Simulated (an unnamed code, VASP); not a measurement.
# Li5SbO5 (C2/m): VASP beside the unnamed code, part 2 of 2

Wanted: the spread between two codes on one cell, functional and k mesh. The cell is taken from a series of runs on this material, whose earlier steps may have relaxed, scaled, displaced or heated it; both programs get it as it stands.

VASP 6.6.1 and the unnamed code.

So far. Step 2 (VASP: single point, HSE06): The run ends at a pressure of -3.01 GPa, with forces up to 0.43 eV/Å.

## 3. The unnamed code: single point, HSE06

Level of this step: the unnamed code beside VASP: Kohn-Sham DFT, plane waves, HSE06 (unnamed code).

The unnamed code runs on its PAW soft_1 files.

The same cell, functional, mesh and smearing now go to the unnamed code.

input.yaml

```yaml
crystal:
  lattice:
    - [4.83494164, -2.01403181, -0.00216298]
    - [4.83494164, 2.01403181, -0.00216298]
    - [-1.88044493, 0.0, 5.48562157]
  atoms:
    - { symbol: Li, position: [0.2882079464463, 0.2882079464463, 0.6570126548911] }
    - { symbol: Li, position: [-2.775557561563e-17, -2.775557561563e-17, 0.5] }
    - { symbol: Li, position: [0.6886903395748, 0.6886903395748, 0.8601462335403] }
    - { symbol: Li, position: [0.3113096604252, 0.3113096604252, 0.1398537664597] }
    - { symbol: Li, position: [0.7117920535537, 0.7117920535537, 0.3429873451089] }
    - { symbol: Sb, position: [1.019443032733e-21, 1.019443032733e-21, 8.039325581623e-25] }
    - { symbol: O, position: [0.1450327547216, 0.1450327547216, 0.8256346552679] }
    - { symbol: O, position: [0.5, 0.5, 1.084202172486e-19] }
    - { symbol: O, position: [0.8420194598264, 0.8420194598264, 0.6813846505338] }
    - { symbol: O, position: [0.1579805401736, 0.1579805401736, 0.3186153494662] }
    - { symbol: O, position: [0.8549672452784, 0.8549672452784, 0.1743653447321] }
basis:
  ecutwfc: 420.0
  ecutrho_ratio: 4
  xc_grid: 2
  fft_grid_basis: typed
  precision: f64
kpoints:
  mp_grid: { grid: [2, 2, 2] }
  band_path: { path: [VBM, CBM], npoints: 1 }
hamiltonian:
  xc: hse06
  pseudopotentials:
    kind: paw
    paw:
      folder: soft_1
      Li: "soft_1/Li.paw"
      O: "soft_1/O.paw"
      Sb: "soft_1/Sb.paw"
scf:
  max_iter: 60
  occupations: { method: fermi_dirac, width: 0.01 }
output:
  forces: true
checkpoint:
  write: "../host.hyb.run"
  compress: false
  write_wavefunctions: true
  write_every: 100000
```

On the command line:

```sh
$ dft run input.yaml --threads 10 --pin off --max-ram 65945MiB --backend cuda --events-out ev --progress --plain --runs-dir out
```

Numbers of over 12 decimals in the logs are rounded to 6 here.

The program printed:

```text
exact exchange: scf.exx.singularity resolves to wigner_seitz, which cuts the screened interaction at the faces of the exchange supercell's Wigner-Seitz cell, so that each pair interacts once, at the shortest of its separations (the periodic images that this leaves out come, for a point-like exchange hole, to about 0.019 eV on a filled level). The cut falls within the interaction's reach, and what an exchange supercel [...]
Engine: dft, x86_64-unknown-linux-gnu
Pseudopotentials: kind: paw
Pseudopotential: Li, paw, valence charge 3, recommended cutoff 420 eV (normal), soft_1/Li.paw
Pseudopotential: Sb, paw, valence charge 15, recommended cutoff 420 eV (normal), soft_1/Sb.paw
Pseudopotential: O, paw, valence charge 6, recommended cutoff 420 eV (normal), soft_1/O.paw
Functional definition: HSE06
  parameter a = 0.25
  parameter omega = 0.11/bohr
  exchange = pbe_x - a*pbe_x_sr(omega) + a*exact_x_sr(omega)
  correlation = pbe_c
device memory: the entry about to start is reckoned to put 3.6 GiB on a device that reports 78.6 GiB free
GPU FFT provider: cuFFT
GPU libraries: cuBLAS 13.8.2, cuFFT 12.4.0, cuSOLVER 12.3.4
Crystal: 11 atoms, lattice volume = 106.819 Å³
Basis set: ecut = 420 eV, 2093 PW (Γ), exchange–correlation on 72×72×80 points (8 copies of the dense FFT grid, shifted against one another)
Bands: 41, of which v1, the nominal top of the filled ones, is band 30 counted from 1 (29 counted from 0)
Symmetry: 4 space group operations
Space group: C2/m (ITA 12), of the structure as read, at distance tolerance 4.7e-5 Å
k-points: 6 of 8
Non-local potential: Li, projectors of the file, l = 0: 3, l = 1: 2, l = 2: 1
Non-local potential: Sb, projectors of the file, l = 0: 2, l = 1: 2, l = 2: 2, l = 3: 1
Non-local potential: O, projectors of the file, l = 0: 2, l = 1: 2, l = 2: 1
PAW form: soft (Blöchl's): semilocal exchange-correlation on the pseudo side does not see the compensation charge
PAW frozen core: Sb, regenerated for the run's functional, and the local potential with it (the file was generated under x = pbe(κ = 0.804, μ = 0.219515), c = pbe(β = 0.066725))
PAW frozen core: O, regenerated for the run's functional, and the local potential with it (the file was generated under x = pbe(κ = 0.804, μ = 0.219515), c = pbe(β = 0.066725))
PAW one-centre angular grid: Li, 110 points (default); XC on 160 Gauss nodes
PAW one-centre angular grid: Sb, 590 points (default); XC on 64 Gauss nodes
PAW one-centre angular grid: O, 110 points (default); XC on 96 Gauss nodes
Initial density: superposition of atomic densities (chi_scale 0.1, normalization cell, long waves kept (reshape's long-wave potential 0.03 eV rms))
Initial wavefunctions: pseudopotential atomic-orbital guess
GPU buffer pool allocated for 51840 grid points (all kernels)
GPU transforms: local potential and band sums: pruned to the plane-wave sphere, on 36×36×40
Functional: x = pbe(κ = 0.804, μ = 0.219515), c = pbe(β = 0.066725), warm-up for x = pbe(κ = 0.804, μ = 0.219515) + 0.25 (exact − pbe) at short range (hse, ω = 0.207870 Å⁻¹), c = pbe(β = 0.066725); HSE06 as pw.x's `hse` composes it (authors' and Libxc's form: `xc: wpbeh`)
SCF iter   1: F=—  HF=-10355.048080 eV  |F-HF|=—  |Δ(HF+E_count)|=         —  Δρ=7.63e-2  dr2=6.80e0  ethr=1.00e-1  ⟨swp⟩=7.3  Hψ=812  notcnv=0
preconditioner: auto → none  [insulator: Δε(μ)=3.258 eV  Ē_g=15.463 eV  σ=0.010 eV  W_gap=1.00  n_scr=24 (ndim 8)  ℏωp=22.7 eV  f_vac=0.000  D(μ)=0.00/eV (n_scr^D=0)]
SCF iter   2: F=—  HF=-10353.341056 eV  |F-HF|=—  |Δ(HF+E_count)|=    1.71e0  Δρ=3.14e-2  dr2=9.00e-1  ethr=1.13e-2  ⟨swp⟩=5.8  Hψ=589  notcnv=0  defer=1
iter 3 solved again at ethr=1.01e-4 eV; its pass at ethr=1.50e-3 eV (dr2=6.06e-2 eV) is discarded
SCF iter   3: F=—  HF=-10353.311355 eV  |F-HF|=—  |Δ(HF+E_count)|=   2.97e-2  Δρ=8.27e-3  dr2=5.89e-2  ethr=1.01e-4  ⟨swp⟩=4.2  Hψ=1193  notcnv=0  defer=1
[...]
SCF iter   7: F=-10357.042432 eV  HF=-10357.042432 eV  |F-HF|=2.20e-7  |Δ(HF+E_count)|=   2.52e-6  Δρ=1.80e-5  dr2=3.01e-6  ethr=1.70e-8  ⟨swp⟩=3.3  Hψ=501  notcnv=0
SCF 2 stopped early in 7 iterations: F = -10357.042432 eV  dr2 = 3.01e-6
  Residual-converged pass: ⟨swp⟩=4.0  Hψ=656  notcnv=0  max |occ|·‖R‖ = 6.6e-6 eV (tolerance 6.7e-6 eV)  dr2=3.00e-6  dr2_onsite=2.42e-8  max |Δocc| = 0.0e0
hybrid outer 1: dexx = +2.201e-2 eV, tail = 6.60e-5 eV
GPU FFT provider: cuFFT
GPU libraries: cuBLAS 13.8.2, cuFFT 12.4.0, cuSOLVER 12.3.4
GPU buffer pool allocated for 51840 grid points (all kernels)
GPU transforms: local potential and band sums: pruned to the plane-wave sphere, on 36×36×40
Exchange kernel: α = 0.2500, screened, ω = 0.2079 Å⁻¹, Wigner–Seitz truncation, v(0) = 873.1207 eV·Å³, q-mesh 2×2×2, nearest image of the exchange supercell L = 8.06 Å, pair-density grid 24×24×27, without the augmentation charges, whose exchange is taken in its separable form by FFT convolution over the k-point mesh (sized by the pseudopotential files, 25×36×40 at the most), smooth part of the exact exchange by density-matrix convolution in up to 912.4 MiB of GPU memory as planned if the GPU has room (build and FFT work areas not counted)
Frozen-core exchange: fock
SCF iter   1: F=—  HF=-10357.042495 eV  |F-HF|=—  |Δ(HF+E_count)|=         —  Δρ=7.14e-5  dr2=5.47e-6  ethr=5.50e-7  ⟨swp⟩=5.0  Hψ=558  notcnv=0
[...]
SCF 3 converged in 5 iterations: F = -10357.042495 eV  dr2 = 4.74e-9
  Residual-converged pass: ⟨swp⟩=3.0  Hψ=575  notcnv=0  max |occ|·‖R‖ = 1.0e-6 eV (tolerance 1.0e-6 eV)  dr2=4.81e-9  dr2_onsite=3.38e-10  max |Δocc| = 0.0e0
hybrid outer 2: dexx = +5.131e-7 eV, tail = 2.33e-8 eV, Δε = 3.83e-3 eV (about 1.02e-4 eV left of the loop's levels), ΔF = 1.27e-2 eV/Å (tail 1.24e-3)
GPU FFT provider: cuFFT
GPU libraries: cuBLAS 13.8.2, cuFFT 12.4.0, cuSOLVER 12.3.4
GPU buffer pool allocated for 51840 grid points (all kernels)
GPU transforms: local potential and band sums: pruned to the plane-wave sphere, on 36×36×40
Exchange kernel: α = 0.2500, screened, ω = 0.2079 Å⁻¹, Wigner–Seitz truncation, v(0) = 873.1207 eV·Å³, q-mesh 2×2×2, nearest image of the exchange supercell L = 8.06 Å, pair-density grid 24×24×27, without the augmentation charges, whose exchange is taken in its separable form by FFT convolution over the k-point mesh (sized by the pseudopotential files, 25×36×40 at the most), smooth part of the exact exchange by density-matrix convolution in up to 912.4 MiB of GPU memory as planned if the GPU has room (build and FFT work areas not counted)
Frozen-core exchange: fock
SCF iter   1: F=—  HF=-10357.042495 eV  |F-HF|=—  |Δ(HF+E_count)|=         —  Δρ=3.97e-6  dr2=9.65e-9  ethr=1.94e-10  ⟨swp⟩=7.2  Hψ=616  notcnv=0
SCF iter   2: F=-10357.042495 eV  HF=-10357.042495 eV  |F-HF|=2.71e-10  |Δ(HF+E_count)|=   2.90e-9  Δρ=8.04e-7  dr2=6.34e-10  ethr=1.60e-11  ⟨swp⟩=3.0  Hψ=524  notcnv=0
SCF 4 converged in 2 iterations: F = -10357.042495 eV  dr2 = 6.34e-10
  Residual-converged pass: ⟨swp⟩=3.0  Hψ=555  notcnv=0  max |occ|·‖R‖ = 7.2e-7 eV (tolerance 8.0e-7 eV)  dr2=6.40e-10  dr2_onsite=4.25e-11  max |Δocc| = 0.0e0
hybrid outer 3: dexx = +3.971e-10 eV, tail = 1.36e-9 eV, Δε = 5.89e-5 eV (about 2.12e-5 eV left of the loop's levels), ΔF = 4.33e-5 eV/Å (tail 1.84e-4)
device memory: the entry about to start is reckoned to put 1.1 GiB on a device that reports 78.5 GiB free
NSCF: frozen V_eff on 68 k-points, pencils in batches of 32, up to order 184
device memory: the entry about to start is reckoned to put 1.1 GiB on a device that reports 78.5 GiB free
NSCF: frozen V_eff on 68 k-points, pencils in batches of 32, up to order 184
device memory: the entry about to start is reckoned to put 1.1 GiB on a device that reports 78.5 GiB free
NSCF: frozen V_eff on 68 k-points, pencils in batches of 32, up to order 184
device memory: the entry about to start is reckoned to put 1.1 GiB on a device that reports 78.5 GiB free
NSCF: frozen V_eff on 68 k-points, pencils in batches of 32, up to order 184
device memory: the entry about to start is reckoned to put 1.1 GiB on a device that reports 78.5 GiB free
NSCF: frozen V_eff on 68 k-points, pencils in batches of 32, up to order 184
device memory: the entry about to start is reckoned to put 0.9 GiB on a device that reports 78.5 GiB free
NSCF: frozen V_eff on 19 k-points, pencils in batches of 32, up to order 184
device memory: the entry about to start is reckoned to put 0.8 GiB on a device that reports 78.5 GiB free
NSCF: frozen V_eff on 10 k-points
device memory: the entry about to start is reckoned to put 0.8 GiB on a device that reports 78.5 GiB free
NSCF: frozen V_eff on 10 k-points
device memory: the entry about to start is reckoned to put 0.8 GiB on a device that reports 78.5 GiB free
NSCF: frozen V_eff on 10 k-points
device memory: the entry about to start is reckoned to put 0.8 GiB on a device that reports 78.5 GiB free
NSCF: frozen V_eff on 10 k-points
device memory: the entry about to start is reckoned to put 0.7 GiB on a device that reports 78.5 GiB free
NSCF: frozen V_eff on 2 k-points
hybrid SCF converged: 3 outer / 14 inner (+6 warm-up), last move |dexx| = 3.97e-10 eV, tail = 1.36e-9 eV
Stability not checked: this state was not tested for a lower state beside it, because the functional holds exact exchange (a hybrid, or Hartree-Fock), whose exchange loop this test does not read (fock_operator; see scf.lower_state_search)
Free energy (F): -10357.042495 eV
Frozen-core exchange: fock
Harris-Foulkes:  -10357.042495 eV  (|F-HF|=2.71e-10)
Internal energy: -10357.042495 eV  (E = F + TS)
E sigma→0 (E₀):  -10357.042495 eV
Fermi energy:    6.386098 eV
--- Per-component energies (eV) ---
  E_band       = -765.977034
  E_kinetic    = 1106.753399
  E_local      = -4531.031964  (includes V_loc(G=0)·N_el)
  E_nonlocal   = 552.136245
  E_hartree    = 1763.494263
  E_xc         = -407.997516
  E_vxc        = -489.215605  (∫ρ·V_xc dr)
  E_exx        = -197.010754  (= α·E_x^exact, valence–valence)
  E_paw        = -5391.638888  (= ΣΔE_a)
  E_vpaw       = -537.590941  (= ΣTr[D̂ρ^β])
  E_aug_tail   = 0.005268  (compensation charges beyond the density's cutoff)
  E_ewald      = -3251.644568
  E_core_change = -0.107982  (= ΣΔE_core)
  E_smearing   = -0.000000  (= −TS)
  E_closure    = 0.000001  (closes the sum)
  Σ components = -10357.042495   (vs F -10357.042495, Δ=0.00e0)
--- Forces (eV/Å), atoms counted from 1 ---
  atom   1  Li    -0.06420810     0.00000000    -0.02693567
  atom   2  Li     0.00000000     0.00000000     0.00000000
  atom   3  Li     0.05449758     0.00000000     0.02063978
  atom   4  Li    -0.05449758     0.00000000    -0.02063978
  atom   5  Li     0.06420810     0.00000000     0.02693567
  atom   6  Sb     0.00000000     0.00000000     0.00000000
  atom   7  O     -0.34902970     0.00000000     0.17211793
  atom   8  O      0.00000000     0.00000000     0.00000000
  atom   9  O      0.18385630     0.00000000     0.36685756
  atom  10  O     -0.18385630     0.00000000    -0.36685756
  atom  11  O      0.34902970     0.00000000    -0.17211793
  max |Σ_I F_I| component: 0.00e0 eV/Å
--- Band table (eV; the first three rows and the last of 6) ---
  k-point 0: bands = [... 26 lower, 3.2039, 3.2055, 3.3205, 3.6218, 8.8019, 11.1983, 13.9444, 14.8960, ... 3 higher]
  k-point 1: bands = [... 26 lower, 2.8814, 3.0748, 3.4381, 3.4536, 9.9582, 11.0985, 14.0631, 14.9698, ... 3 higher]
  k-point 2: bands = [... 26 lower, 3.1358, 3.5178, 3.8069, 3.8402, 10.4422, 12.1028, 12.6116, 13.7181, ... 3 higher]
  k-point 5: bands = [... 26 lower, 2.7257, 2.8500, 3.1982, 3.2313, 9.8149, 11.7005, 14.0066, 14.8025, ... 3 higher]
  guard bands above this table: 4 of the run's 41 bands. The solve was not asked for them (output.publish_guard_bands: true or output.eigenvalues: true publishes all)
```

Wall time 58 s (1 × NVIDIA H100 80GB HBM3 with 10 threads of AMD EPYC 7R13 (Zen 3), shared host); peak memory 1.2 GiB.

In the SCF lines HF is the Harris–Foulkes energy and dr2 the Hartree energy of the density residual, in eV; the loop may stop once dr2 is under the threshold and the program's other checks hold. Hψ counts applications of the Hamiltonian.

## 4. Side by side

Known differences besides the potentials themselves: exact exchange at q = 0 is treated differently, which shows on coarse meshes; VASP keeps PBE cores, the unnamed code makes them for the functional; the data sets hold 60 valence electrons in the unnamed code (on its PAW soft_1 files) and 50 in VASP; the cutoff is 420 eV in the unnamed code and 650 eV in VASP; VASP takes a coarser grid for exact exchange (PRECFOCK = Fast). Total energies have different zeros and are not compared.

Compared:

```tsv
quantity	unnamed code	VASP	difference
gap on the k mesh (eV)	4.832	4.778	+0.054
```

Forces on 7 of the 11 atoms, those with the largest forces and the largest differences (eV/Å; atoms numbered as in POSCAR):

```tsv
atom	unnamed code x, y, z	VASP x, y, z
Li1	-0.064, 0.000, -0.027	-0.047, 0.000, -0.022
Li4	-0.054, 0.000, -0.021	-0.043, 0.000, -0.016
Li5	0.064, 0.000, 0.027	0.047, 0.000, 0.022
O7	-0.349, 0.000, 0.172	-0.372, 0.000, 0.192
O9	0.184, 0.000, 0.367	0.195, 0.000, 0.388
O10	-0.184, 0.000, -0.367	-0.195, 0.000, -0.388
O11	0.349, 0.000, -0.172	0.372, 0.000, -0.192
```

The forces differ by 11 meV/Å r.m.s., which is 7.3 % of the r.m.s. force of 0.149 eV/Å (both taken over all components). A gap on the mesh is an upper bound, since the band edges may lie between its points.

## 5. Summary of results

```
r.m.s. force difference (single point, HSE06)         : 11 meV/Å
difference in gap on the k mesh (single point, HSE06) : 0.054 eV
```

What this shows: The r.m.s. force difference is 11 meV/Å (single point, HSE06), within the 12 meV/Å picked in this series as the mark of a large difference. The data sets hold unlike numbers of valence electrons (60 in the unnamed code and 50 in VASP), so part of the differences may come from the potentials. How closely two codes agree says nothing of how well the functional describes the real material.

[Lines on the potential files, build, host, timing and source positions are cut from VASP's logs without a mark.]

[Logs are printed without paths, hosts, clocks, repeated set-up lines and the standing remarks that a program may print on its own settings, such as how far it seeks lower states.]

[Hosts, paths, dates, database ids (printed as entryN), source tags and the programs' standing remarks are cut or masked in the printed files.]

[VASP runs that did not converge can be left out without a line of their own.]
